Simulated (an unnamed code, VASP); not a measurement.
# Zn64O63 (V_O): VASP beside the unnamed code, part 2 of 2

One calculation is typed for both programs; each brings its own data sets. How far apart do they land? Of the first pair: The structure shown is the start of the unnamed-code relaxation below; VASP solves that cell, so the two are compared at the walk's first step.

VASP 6.6.1 and the unnamed code.

So far. Step 3 (VASP: single point, HSE06 form with 37.5 % exact …): The run ends at a pressure of -1.06 GPa, with forces up to 0.15 eV/Å.

## (5) the unnamed code: relaxation, HSE06 form with 37.5 % exact exchange

This run makes the geometry at which the two programs are then compared.

The structure compared here is the end of the unnamed-code relaxation.

This is the run of step 2 again, met here at its other cell.

## (6) VASP: single point, HSE06 form with 37.5 % exact exchange, relaxed atoms in a fixed cell, pair 2

The same cell, functional and mesh now go to VASP, with its own data sets.

The run reads the wave functions of an earlier VASP run, which isn't shown here.

The input, INCAR:

```
SYSTEM = Zn64O63
PREC = Accurate
ENCUT = 520
EDIFF = 1E-06
NELM = 100
ISMEAR = 0
SIGMA = 0.01
LREAL = Auto
ALGO = Normal
LHFCALC = .TRUE.
AEXX = 0.375
GGA = PE
HFSCREEN = 0.208
LASPH = .TRUE.
NELECT = 1144
NBANDS = 663
PRECFOCK = Fast
LORBIT = 11
LWAVE = .FALSE.
LCHARG = .FALSE.
ISIF = 2
```

The input, POSCAR:

```
Zn64O63
1.0
   -9.7495210625      5.6288886157     10.4442980600
    9.7495210625     -5.6288886157     10.4442980600
    3.2498403625      5.6288886186    -10.4442980600
Zn O
64 63
Direct
    0.2068800000      0.0398100000      0.9978300000
    0.2065800000      0.2919800000      0.2508400000
    0.4570000000      0.0392800000      0.2485600000
    0.4605300000      0.2915200000      0.9985100000
    0.1577600000      0.0782300000      0.2412500000
    0.1623500000      0.3338000000      0.9968700000
    0.4169700000      0.0824100000      0.9979300000
    0.3839900000      0.3213000000      0.1903900000
[... 3 atom lines left out ...]
    0.4307100000      0.2639900000      0.5005600000
    0.1635000000      0.0799000000      0.7413800000
[... 1 atom line left out ...]
    0.4170200000      0.0770600000      0.5005600000
    0.4170600000      0.3375300000      0.7598700000
[... 2 atom lines left out ...]
    0.4597600000      0.5465400000      0.2515700000
[... 7 atom lines left out ...]
    0.4562900000      0.5417000000      0.7502800000
[... 3 atom lines left out ...]
    0.4168700000      0.5857200000      0.5005600000
[... 2 atom lines left out ...]
    0.7092300000      0.2912600000      0.2461900000
[... 2 atom lines left out ...]
    0.6664300000      0.0786400000      0.2457700000
[... 4 atom lines left out ...]
    0.7090100000      0.2912900000      0.7525700000
[... 3 atom lines left out ...]
    0.6947700000      0.3208500000      0.5005600000
[... 2 atom lines left out ...]
    0.7096000000      0.5425400000      0.0032900000
[... 2 atom lines left out ...]
    0.9625700000      0.7935700000      0.0026100000
[... 1 atom line left out ...]
    0.6660400000      0.8374800000      0.0042400000
    0.9196000000      0.5850400000      0.0031900000
[... 1 atom line left out ...]
    0.7091900000      0.5425800000      0.5005600000
    0.7087600000      0.7955300000      0.7495500000
    0.9636000000      0.5456300000      0.7549400000
[... 1 atom line left out ...]
    0.6941600000      0.6314800000      0.8107400000
[... 5 atom lines left out ...]
    0.3028600000      0.1357200000      0.9979800000
    0.3027300000      0.3875500000      0.2511200000
[... 2 atom lines left out ...]
    0.2597600000      0.1774800000      0.2478100000
[... 8 atom lines left out ...]
    0.2615200000      0.4282700000      0.5005600000
[... 4 atom lines left out ...]
    0.0115400000      0.6783200000      0.9994100000
[... 2 atom lines left out ...]
    0.2626400000      0.9296400000      0.0006500000
[... 8 atom lines left out ...]
    0.5526000000      0.1352700000      0.2486700000
[... 3 atom lines left out ...]
    0.5126900000      0.1794700000      0.0017100000
    0.5120800000      0.4293400000      0.2503100000
[... 1 atom line left out ...]
    0.7625400000      0.4295500000      0.0004700000
[... 2 atom lines left out ...]
    0.8044900000      0.3871600000      0.7524500000
    0.5120800000      0.1770000000      0.5005600000
    0.5125100000      0.4302300000      0.7533100000
[... 1 atom line left out ...]
    0.7624900000      0.4290500000      0.5005600000
[... 2 atom lines left out ...]
    0.8054400000      0.6383000000      0.0031400000
[... 5 atom lines left out ...]
    0.5521800000      0.6370000000      0.7500100000
[... 3 atom lines left out ...]
    0.5124600000      0.6789300000      0.5005600000
[... 1 atom line left out ...]
    0.7623300000      0.6795900000      0.7508100000
    0.7630400000      0.9297200000      0.5005600000
```

The input, KPOINTS:

```
Automatic mesh
0
Gamma
1 1 1
0 0 0
```

PAW data sets: Zn and O (PBE family, release 64).

On the command line:

```bash
$ export OMP_NUM_THREADS=3
$ mpirun -np 1 vasp_gam
```

Log:

```text
[... set-up lines as in an earlier step ...]
 entering main loop
       N       E                     dE             d eps       ncg     rms          rms(c)
DAV:   1    -0.800707833750E+03   -0.80071E+03   -0.93758E+01  1605   0.679E+01    0.198E+01
DAV:   2    -0.801253925577E+03   -0.54609E+00   -0.45040E+01  1580   0.202E+01    0.742E+00
DAV:   3    -0.801258462786E+03   -0.45372E-02   -0.43566E+00  1652   0.743E+00    0.388E+00
DAV:   4    -0.801297748058E+03   -0.39285E-01   -0.79513E-01  1452   0.161E+00    0.220E+00
[...]
DAV:  13    -0.801260201155E+03    0.25058E-05   -0.31349E-05  1517   0.208E-02    0.229E-02
DAV:  14    -0.801260200308E+03    0.84714E-06   -0.15027E-05  1333   0.134E-02    0.145E-02
DAV:  15    -0.801260199309E+03    0.99931E-06   -0.37101E-06  1165   0.127E-02
   1 F= -.80126020E+03 E0= -.80126020E+03  d E =-.244198E-13
```

OUTCAR, selected parts (step 6):

```text
  FREE ENERGIE OF THE ION-ELECTRON SYSTEM (eV)
  ---------------------------------------------------
  free  energy   TOTEN  =      -801.2601993088 eV

  energy  without entropy=     -801.2601993088  energy(sigma->0) =     -801.26019931
```

The run ends at a pressure of -1.02 GPa, with forces up to 0.046 eV/Å.

## (7) Comparison

Both answers:

| quantity | unnamed code | VASP | difference |
| --- | --- | --- | --- |
| gap on the k mesh (eV) | 3.294 | 3.251 | +0.042 |

A gap on the mesh is an upper bound, since the band edges may lie between its points. The cell carries a charge of +2 e against a uniform background, so its pressure also hangs on how the neutralising background is counted, and in a defect's cell a gap may be the spacing between its levels.

## (8) Summary of results

| Quantity | Value |
| --- | --- |
| r.m.s. force difference (single point, HSE06 form with 37.5 % exact exchange, start cell, pair 1) | 8.9 meV/Å |
| difference in gap on the k mesh (single point, HSE06 form with 37.5 % exact exchange, relaxed atoms in a fixed cell, pair 2) | 0.042 eV |

**Reading.** The r.m.s. force difference is 8.9 meV/Å (single point, HSE06 form with 37.5 % exact exchange, start cell, pair 1), within the 12 meV/Å picked in this series as the mark of a large difference. Such differences can come from data sets, numerical settings and the points named under the comparisons, not from the functional's error against experiment.

[Lines on the potential files, build, host, timing and source positions are cut from VASP's logs without a mark.]

[Logs are printed without paths, hosts, clocks, repeated set-up lines and the standing remarks that a program may print on its own settings, such as how far it seeks lower states.]

[Hosts, paths, dates, database ids (printed as entryN), source tags and the programs' standing remarks are cut or masked in the printed files.]

[VASP runs that did not converge can be left out without a line of their own.]
